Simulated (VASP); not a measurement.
# SbOsSe (P2_1/c) in VASP: single point with PBEsol

Aim: the single point of SbOsSe with PBEsol.

Everything below comes from runs of VASP 6.6.1. Logs are shortened: lines on timing, memory, paths and dates and some standing lists are left out, and cuts for length are marked.

### 1 Starting point

Symmetry: P2_1/c, No. 14, monoclinic system. Conventional cell: a = 6.379 Å, b = 6.304 Å, c = 6.420 Å, α = 90.00°, β = 113.02°, γ = 90.00°. Sb (site symmetry 1) is surrounded by 3 Os at 2.63 to 2.67 Å and 1 Se at 2.74 Å. Os (site symmetry 1) is surrounded by 3 Se at 2.44 to 2.47 Å and 3 Sb at 2.63 to 2.67 Å. Around Se (site symmetry 1) lie 3 Os at 2.44 to 2.47 Å and 1 Sb at 2.74 Å.

The cell comes from a database or a generator and needn't be the stable form of this composition.

### 2 Single point, PBEsol

INCAR

```
SYSTEM = SbOsSe
ALGO = Normal
EDIFF = 1E-6
ENCUT = 520
GGA = PS
ISIF = 2
ISMEAR = -1
LASPH = .True.
LCHARG = .False.
LREAL = Auto
LWAVE = .False.
NBANDS = 94
NELM = 100
PREC = Accurate
SIGMA = 0.01
```

KPOINTS

```
Automatic mesh
0
Gamma
  1 1 1
  0.25 0.25 0.25
```

POSCAR

```
SbOsSe
1.0
   -2.5057585142      6.3036887668      5.9112354969
    3.8737018946      0.0000000000      5.9059722000
    6.3794604088      6.3036887668     -0.0052632969
Sb Os Se
8 8 8
Direct
    0.2993999327      0.0800223384      0.0643450562
    0.7993999327      0.5800223384      0.5643450562
    0.0643450562      0.0562326727      0.7993999327
    0.5643450562      0.5562326727      0.2993999327
    0.2006000673      0.4199776616      0.4356549438
    0.7006000673      0.9199776616      0.9356549438
    0.4356549438      0.4437673273      0.7006000673
    0.9356549438      0.9437673273      0.2006000673
    0.0032796455      0.2976663462      0.9902838704
    0.5032796455      0.7976663462      0.4902838704
    0.4902838704      0.7087701380      0.0032796455
    0.9902838704      0.2087701380      0.5032796455
    0.4967203545      0.2023336538      0.5097161296
    0.9967203545      0.7023336538      0.0097161296
    0.0097161296      0.7912298620      0.4967203545
    0.5097161296      0.2912298620      0.9967203545
    0.2339222404      0.9493824616      0.4000070381
    0.7339222404      0.4493824616      0.9000070381
    0.4000070381      0.9166882600      0.7339222404
    0.9000070381      0.4166882600      0.2339222404
    0.2660777596      0.5506175384      0.0999929619
    0.7660777596      0.0506175384      0.5999929619
    0.0999929619      0.5833117400      0.7660777596
    0.5999929619      0.0833117400      0.2660777596
```

Potentials or basis: VASP PAW PBE potentials, release 64 (Sb, Os, Se).

On the command line:

```console
$ cat potpaw_PBE.64/Sb/POTCAR potpaw_PBE.64/Os/POTCAR potpaw_PBE.64/Se/POTCAR > POTCAR
$ mpirun -np 1 vasp_std > vasp.out
```

OUTCAR:

```text
SYSTEM = SbOsSe
   EDIFF = 1E-6
   ENCUT = 520
   GGA = PS
   ISIF = 2
   ISMEAR = -1
   LASPH = .True.
   LREAL = Auto
   NELM = 100
   PREC = Accurate

 ion  position               nearest neighbor table
   1  0.299  0.080  0.064-   9 2.63  16 2.65  11 2.67  17 2.74   6 3.31   8 3.52   7 3.52   3 3.70
                             4 3.70
   2  0.799  0.580  0.564-  10 2.63  15 2.65  12 2.67  18 2.74   5 3.31   7 3.52   8 3.52   4 3.70
                             3 3.70
   3  0.064  0.056  0.799-  12 2.63  14 2.65   9 2.67  19 2.74   8 3.31   6 3.52   5 3.52   1 3.70
                             2 3.70
   4  0.564  0.556  0.299-  11 2.63  13 2.65  10 2.67  20 2.74   7 3.31   5 3.52   6 3.52   2 3.70
                             1 3.70
   5  0.201  0.420  0.436-  13 2.63  12 2.65  15 2.67  21 2.74   2 3.31   4 3.52   3 3.52   8 3.70
                             7 3.70
   6  0.701  0.920  0.936-  14 2.63  11 2.65  16 2.67  22 2.74   1 3.31   3 3.52   4 3.52   7 3.70
                             8 3.70
   7  0.436  0.444  0.701-  16 2.63  10 2.65  13 2.67  23 2.74   4 3.31   2 3.52   1 3.52   5 3.70
                             6 3.70
   8  0.936  0.944  0.201-  15 2.63   9 2.65  14 2.67  24 2.74   3 3.31   1 3.52   2 3.52   6 3.70
                             5 3.70
   9  0.003  0.298  0.990-  20 2.44  23 2.46  18 2.47   1 2.63   8 2.65   3 2.67  14 2.91
  10  0.503  0.798  0.490-  19 2.44  24 2.46  17 2.47   2 2.63   7 2.65   4 2.67  13 2.91
  11  0.490  0.709  0.003-  18 2.44  21 2.46  19 2.47   4 2.63   6 2.65   1 2.67  16 2.91
  12  0.990  0.209  0.503-  17 2.44  22 2.46  20 2.47   3 2.63   5 2.65   2 2.67  15 2.91
  13  0.497  0.202  0.510-  24 2.44  19 2.46  22 2.47   5 2.63   4 2.65   7 2.67  10 2.91
  14  0.997  0.702  0.010-  23 2.44  20 2.46  21 2.47   6 2.63   3 2.65   8 2.67   9 2.91
  15  0.010  0.791  0.497-  22 2.44  17 2.46  23 2.47   8 2.63   2 2.65   5 2.67  12 2.91
  16  0.510  0.291  0.997-  21 2.44  18 2.46  24 2.47   7 2.63   1 2.65   6 2.67  11 2.91
  17  0.234  0.949  0.400-  12 2.44  15 2.46  10 2.47   1 2.74
  18  0.734  0.449  0.900-  11 2.44  16 2.46   9 2.47   2 2.74
  19  0.400  0.917  0.734-  10 2.44  13 2.46  11 2.47   3 2.74
  20  0.900  0.417  0.234-   9 2.44  14 2.46  12 2.47   4 2.74
  21  0.266  0.551  0.100-  16 2.44  11 2.46  14 2.47   5 2.74
  22  0.766  0.051  0.600-  15 2.44  12 2.46  13 2.47   6 2.74
  23  0.100  0.583  0.766-  14 2.44   9 2.46  15 2.47   7 2.74
  24  0.600  0.083  0.266-  13 2.44  10 2.46  16 2.47   8 2.74

  LATTYP: Found a base centered monoclinic cell.
 ALAT       =    12.7589251600
 B/A-ratio  =     0.9881222262
 C/A-ratio  =     0.5535738586
 COS(beta)  =    -0.5477592886

  Lattice vectors:

 A1 = (  -6.3794604088,   6.3036887668,   0.0052632969)
 A2 = (  -6.3794604088,  -6.3036887668,   0.0052632969)
 A3 = (   3.8737018946,   0.0000000000,   5.9059722000)

Analysis of symmetry for initial positions (statically):
=====================================================================
 Subroutine PRICEL returns following result:

  LATTYP: Found a simple monoclinic cell.
 ALAT       =     6.3794625800
 B/A-ratio  =     0.9881222262
 C/A-ratio  =     1.0064169990
 COS(beta)  =    -0.3910402491

  Lattice vectors:

 A1 = (   6.3794604088,   0.0000000000,  -0.0052632969)
 A2 = (   0.0000000000,   6.3036887668,  -0.0000000000)
 A3 = (  -2.5057585142,   0.0000000000,   5.9112354969)

   2 primitive cells build up your supercell.

 Routine SETGRP: Setting up the symmetry group for a
 base centered monoclinic supercell.

 Subroutine GETGRP returns: Found  4 space group operations
 (whereof  2 operations were pure point group operations)
 out of a pool of  4 trial point group operations.

The static configuration has the point symmetry S_2 .
 The point group associated with its full space group is C_2h.

Analysis of symmetry for dynamics (positions and initial velocities):
=====================================================================
 Subroutine PRICEL returns following result:

  LATTYP: Found a simple monoclinic cell.
 ALAT       =     6.3794625800
 B/A-ratio  =     0.9881222262
 C/A-ratio  =     1.0064169990
 COS(beta)  =    -0.3910402491

  Lattice vectors:

 A1 = (   6.3794604088,   0.0000000000,  -0.0052632969)
 A2 = (   0.0000000000,   6.3036887668,  -0.0000000000)
 A3 = (  -2.5057585142,   0.0000000000,   5.9112354969)

   2 primitive cells build up your supercell.

 Routine SETGRP: Setting up the symmetry group for a
 base centered monoclinic supercell.

[... 47 lines left out ...]
                 7          14
                 8          16
                 9          17
                10          19
                11          21
                12          24

----------------------------------------------------------------------------------------

 KPOINTS: Automatic mesh

Automatic generation of k-mesh.
 Grid dimensions read from file:
 generate k-points for:    1    1    1

 Generating k-lattice:

  Cartesian coordinates                     Fractional coordinates (reciprocal lattice)
    -0.078334145  0.079318637  0.051379031     1.000000000  0.000000000  0.000000000
     0.078473765 -0.079318637  0.117849527     0.000000000  1.000000000  0.000000000
     0.078334145  0.079318637 -0.051379031     0.000000000  0.000000000  1.000000000

  Length of vectors
     0.122749701  0.162290138  0.122749701

  Shift w.r.t. Gamma in fractional coordinates (k-lattice)
     0.250000000  0.250000000  0.250000000

 Subroutine IBZKPT returns following result:
 ===========================================

 Found      1 irreducible k-points:

 Following reciprocal coordinates:
            Coordinates               Weight
  0.250000  0.250000  0.250000      4.000000
   k-points           NKPTS =      1   k-points in BZ     NKDIM =      1   number of bands    NBANDS=     94
   number of dos      NEDOS =    301   number of ions     NIONS =     24
   total plane-waves  NPLWV = 264600
   dimension x,y,z NGX =    70 NGY =   54 NGZ =   70
   dimension x,y,z NGXF=   140 NGYF=  108 NGZF=  140
   ions per type =               8   8   8
   NGX,Y,Z   is equivalent  to a cutoff of  12.93, 12.71, 12.98 a.u.
   NGXF,Y,Z  is equivalent  to a cutoff of  25.87, 25.42, 25.95 a.u.
 SYSTEM =  SbOsSe
   PREC   = accura    normal or accurate (medium, high low for compatibility)
   ISTART =      0    job   : 0-new  1-cont  2-samecut
   ICHARG =      2    charge: 1-file 2-atom 10-const
   ISPIN  =      1    spin polarized calculation?
   LNONCOLLINEAR =      F non collinear calculations
   LSORBIT =      F    spin-orbit coupling
   LASPH  =      T    aspherical Exc in radial PAW
   ENCUT  =  520.0 eV  38.22 Ry    6.18 a.u.  16.73 13.13 16.68*2*pi/ulx,y,z
   NELM   =    100;   NELMIN=  2; NELMDL= -5     # of ELM steps
   EDIFF  = 0.1E-05   stopping-criterion for ELM
   LREAL  =      T    real-space projection
   EDIFFG = 0.1E-04   stopping-criterion for IOM
   NSW    =      0    number of steps for IOM
   IBRION =     -1    ionic relax: 0-MD 1-quasi-New 2-CG
   NFREE  =      0    steps in history (QN), initial steepest desc. (CG)
   ISIF   =      2    stress and relaxation
   ISYM   =      2    0-nonsym 1-usesym 2-fastsym
   POTIM  = 0.5000    time-step for ionic-motion
   TEBEG  =    0.0;   TEEND  =   0.0 temperature during run
   PSTRESS=    0.0 pullay stress
   NELECT =     152.0000    total number of electrons
   NUPDOWN=      -1.0000    fix difference up-down
   EMIN   =  10.00;   EMAX   =-10.00  energy-range for DOS
   EFERMI =   0.00;   METHOD = LEGACY
   ISMEAR =    -1;   SIGMA  =   0.01  broadening in eV -4-tet -1-fermi 0-gaus
   EFERMI_NEDOS =   21; number of points for ismear=-14 and -15
   IALGO  =     38    algorithm
   IMIX   =      4    mixing-type and parameters
     AMIX     =   0.40;   BMIX     =  1.00
     AMIX_MAG =   1.60;   BMIX_MAG =  1.00
  volume/ion in A,a.u.               =      19.80       133.64
  Fermi-wavevector in a.u.,A,eV,Ry     =   1.119552  2.115647 17.053503  1.253397
  Thomas-Fermi vector in A             =   2.256192
   LORBIT       =      0    0 simple, 1 ext, 2 COOP (PROOUT), +10 PAW based schemes
   GGA     = PS    functional components
   LHFCALC =     F    Hartree Fock is set to
   AEXX    =    0.0000 exact exchange contribution
   IVDW    =     0    specifies the selected vdW correction
   LEPSILON=     F    determine dielectric tensor
   LRPA    =     F    only Hartree local field effects (RPA)
 non-spin polarized calculation
  energy-cutoff  :      520.00
  volume of cell :      475.26
 maximum number of plane-waves:     12814
 NGX is ok and might be reduce to    70
   NGX = 33   NGY = 27   NGZ = 33

 number of electron     152.0000002 magnetization

 Free energy of the ion-electron system (eV)
  ---------------------------------------------------
  ext. energy  EPLUGINS =         0.00000000
  ---------------------------------------------------
  free energy    TOTEN  =      -170.82886922 eV

  energy without entropy =     -170.82886922  energy(sigma->0) =     -170.82886922

 E-fermi :   7.4732     XC(G=0): -11.3684

 val. band max:        7.1901276213   @ k =   0.2500   0.2500   0.2500
 cond. band min:       8.6744040635   @ k =   0.2500   0.2500   0.2500
 fundamental gap:      1.4842764422
 Fermi energy:         7.4732424145

 k-point     1 :       0.2500    0.2500    0.2500
  band No.  band energies     occupation
      1      -7.4743      2.00000
      2      -6.8300      2.00000
      3      -6.6288      2.00000
      4      -6.5977      2.00000
      5      -6.5407      2.00000
      6      -6.4708      2.00000
[... 80 lines left out ...]
     87       9.7751      0.00000
     88       9.9644      0.00000
 [bands above 88 left out]

------------------------ aborting loop because EDIFF is reached ----------------------------------------

  FORCE on cell =-STRESS in cart. coord.  units (eV):
  Direction    XX          YY          ZZ          XY          YZ          ZX
  --------------------------------------------------------------------------------------
  -------------------------------------------------------------------------------------
  Total       -0.9771959     -1.5389461     -1.3865964     -0.0000000      0.0000000      1.7415698
  in kB       -3.2942545     -5.1879877     -4.6743969     -0.0000000      0.0000000      5.8710587
  external PRESSURE =      -4.3855464 kB  Pullay stress =       0.0000000 kB

 VOLUME and BASIS-vectors are now :
 -----------------------------------------------------------------------------
  energy-cutoff  :      520.00
  volume of cell :      475.26
      direct lattice vectors                 reciprocal lattice vectors
    -2.505758514  6.303688767  5.911235497    -0.078334145  0.079318637  0.051379031
     3.873701895  0.000000000  5.905972200     0.078473765 -0.079318637  0.117849527
     6.379460409  6.303688767 -0.005263297     0.078334145  0.079318637 -0.051379031

 POSITION                                       TOTAL-FORCE (eV/Angst)
 -----------------------------------------------------------------------------------
     -0.02975      2.29294      2.24209         0.111510     -0.023518     -0.004254
      3.84395      8.59662      8.14807         0.111510     -0.023518     -0.004254
      5.15634      5.44478      0.70826        -0.111510     -0.023518      0.004254
      2.65058      5.44478      6.61950        -0.111510     -0.023518      0.004254
      3.90346      4.01075      3.66388        -0.111510      0.023518      0.004254
      7.77716     10.31444      9.56985        -0.111510      0.023518      0.004254
[... 16 lines left out ...]
      6.89618      5.45944      4.03207        -0.148566      0.029741      0.087040
      0.51672      5.45944      4.03734        -0.148566      0.029741      0.087040
 -----------------------------------------------------------------------------------
    total drift:                                0.000000      0.000000      0.000000

  FREE ENERGIE OF THE ION-ELECTRON SYSTEM (eV)
  ---------------------------------------------------
  free  energy   TOTEN  =      -170.8288692202 eV

  energy  without entropy=     -170.8288692202  energy(sigma->0) =     -170.82886922
```

Wall time 95 s (1 thread of AMD EPYC 9R45 (Zen 5), shared host); peak memory 0.53 GiB.

What came out:

```yaml
Free_energy: -170.8289 eV
Pressure: -0.4 GPa
Largest_force: 0.175 eV/Å
Band_gap_on_the_k_mesh: 1.48 eV
```

Forces in eV/Å, atoms in the order of the input:
```
Sb   0.112 -0.024 -0.004
Sb   0.112 -0.024 -0.004
Sb  -0.112 -0.024  0.004
Sb  -0.112 -0.024  0.004
Sb  -0.112  0.024  0.004
Sb  -0.112  0.024  0.004
Sb   0.112  0.024 -0.004
Sb   0.112  0.024 -0.004
Os  -0.060  0.046 -0.155
Os  -0.060  0.046 -0.155
Os   0.060  0.046  0.155
Os   0.060  0.046  0.155
Os   0.060 -0.046  0.155
Os   0.060 -0.046  0.155
Os  -0.060 -0.046 -0.155
Os  -0.060 -0.046 -0.155
Se  -0.149 -0.030  0.087
Se  -0.149 -0.030  0.087
Se   0.149 -0.030 -0.087
Se   0.149 -0.030 -0.087
Se   0.149  0.030 -0.087
Se   0.149  0.030 -0.087
Se  -0.149  0.030  0.087
Se  -0.149  0.030  0.087
```

Stress tensor (GPa, compression positive):
```
-0.33  0.00  0.59
 0.00 -0.52  0.00
 0.59  0.00 -0.47
```

Caveat: the k mesh is coarse (spacing up to 1.02 Å⁻¹), so the values aren't converged; the PAW data sets were made with another functional, which shifts forces and pressure a little; spin-orbit coupling is left out, which moves the levels of the heavy elements. A k mesh can miss the band edges.
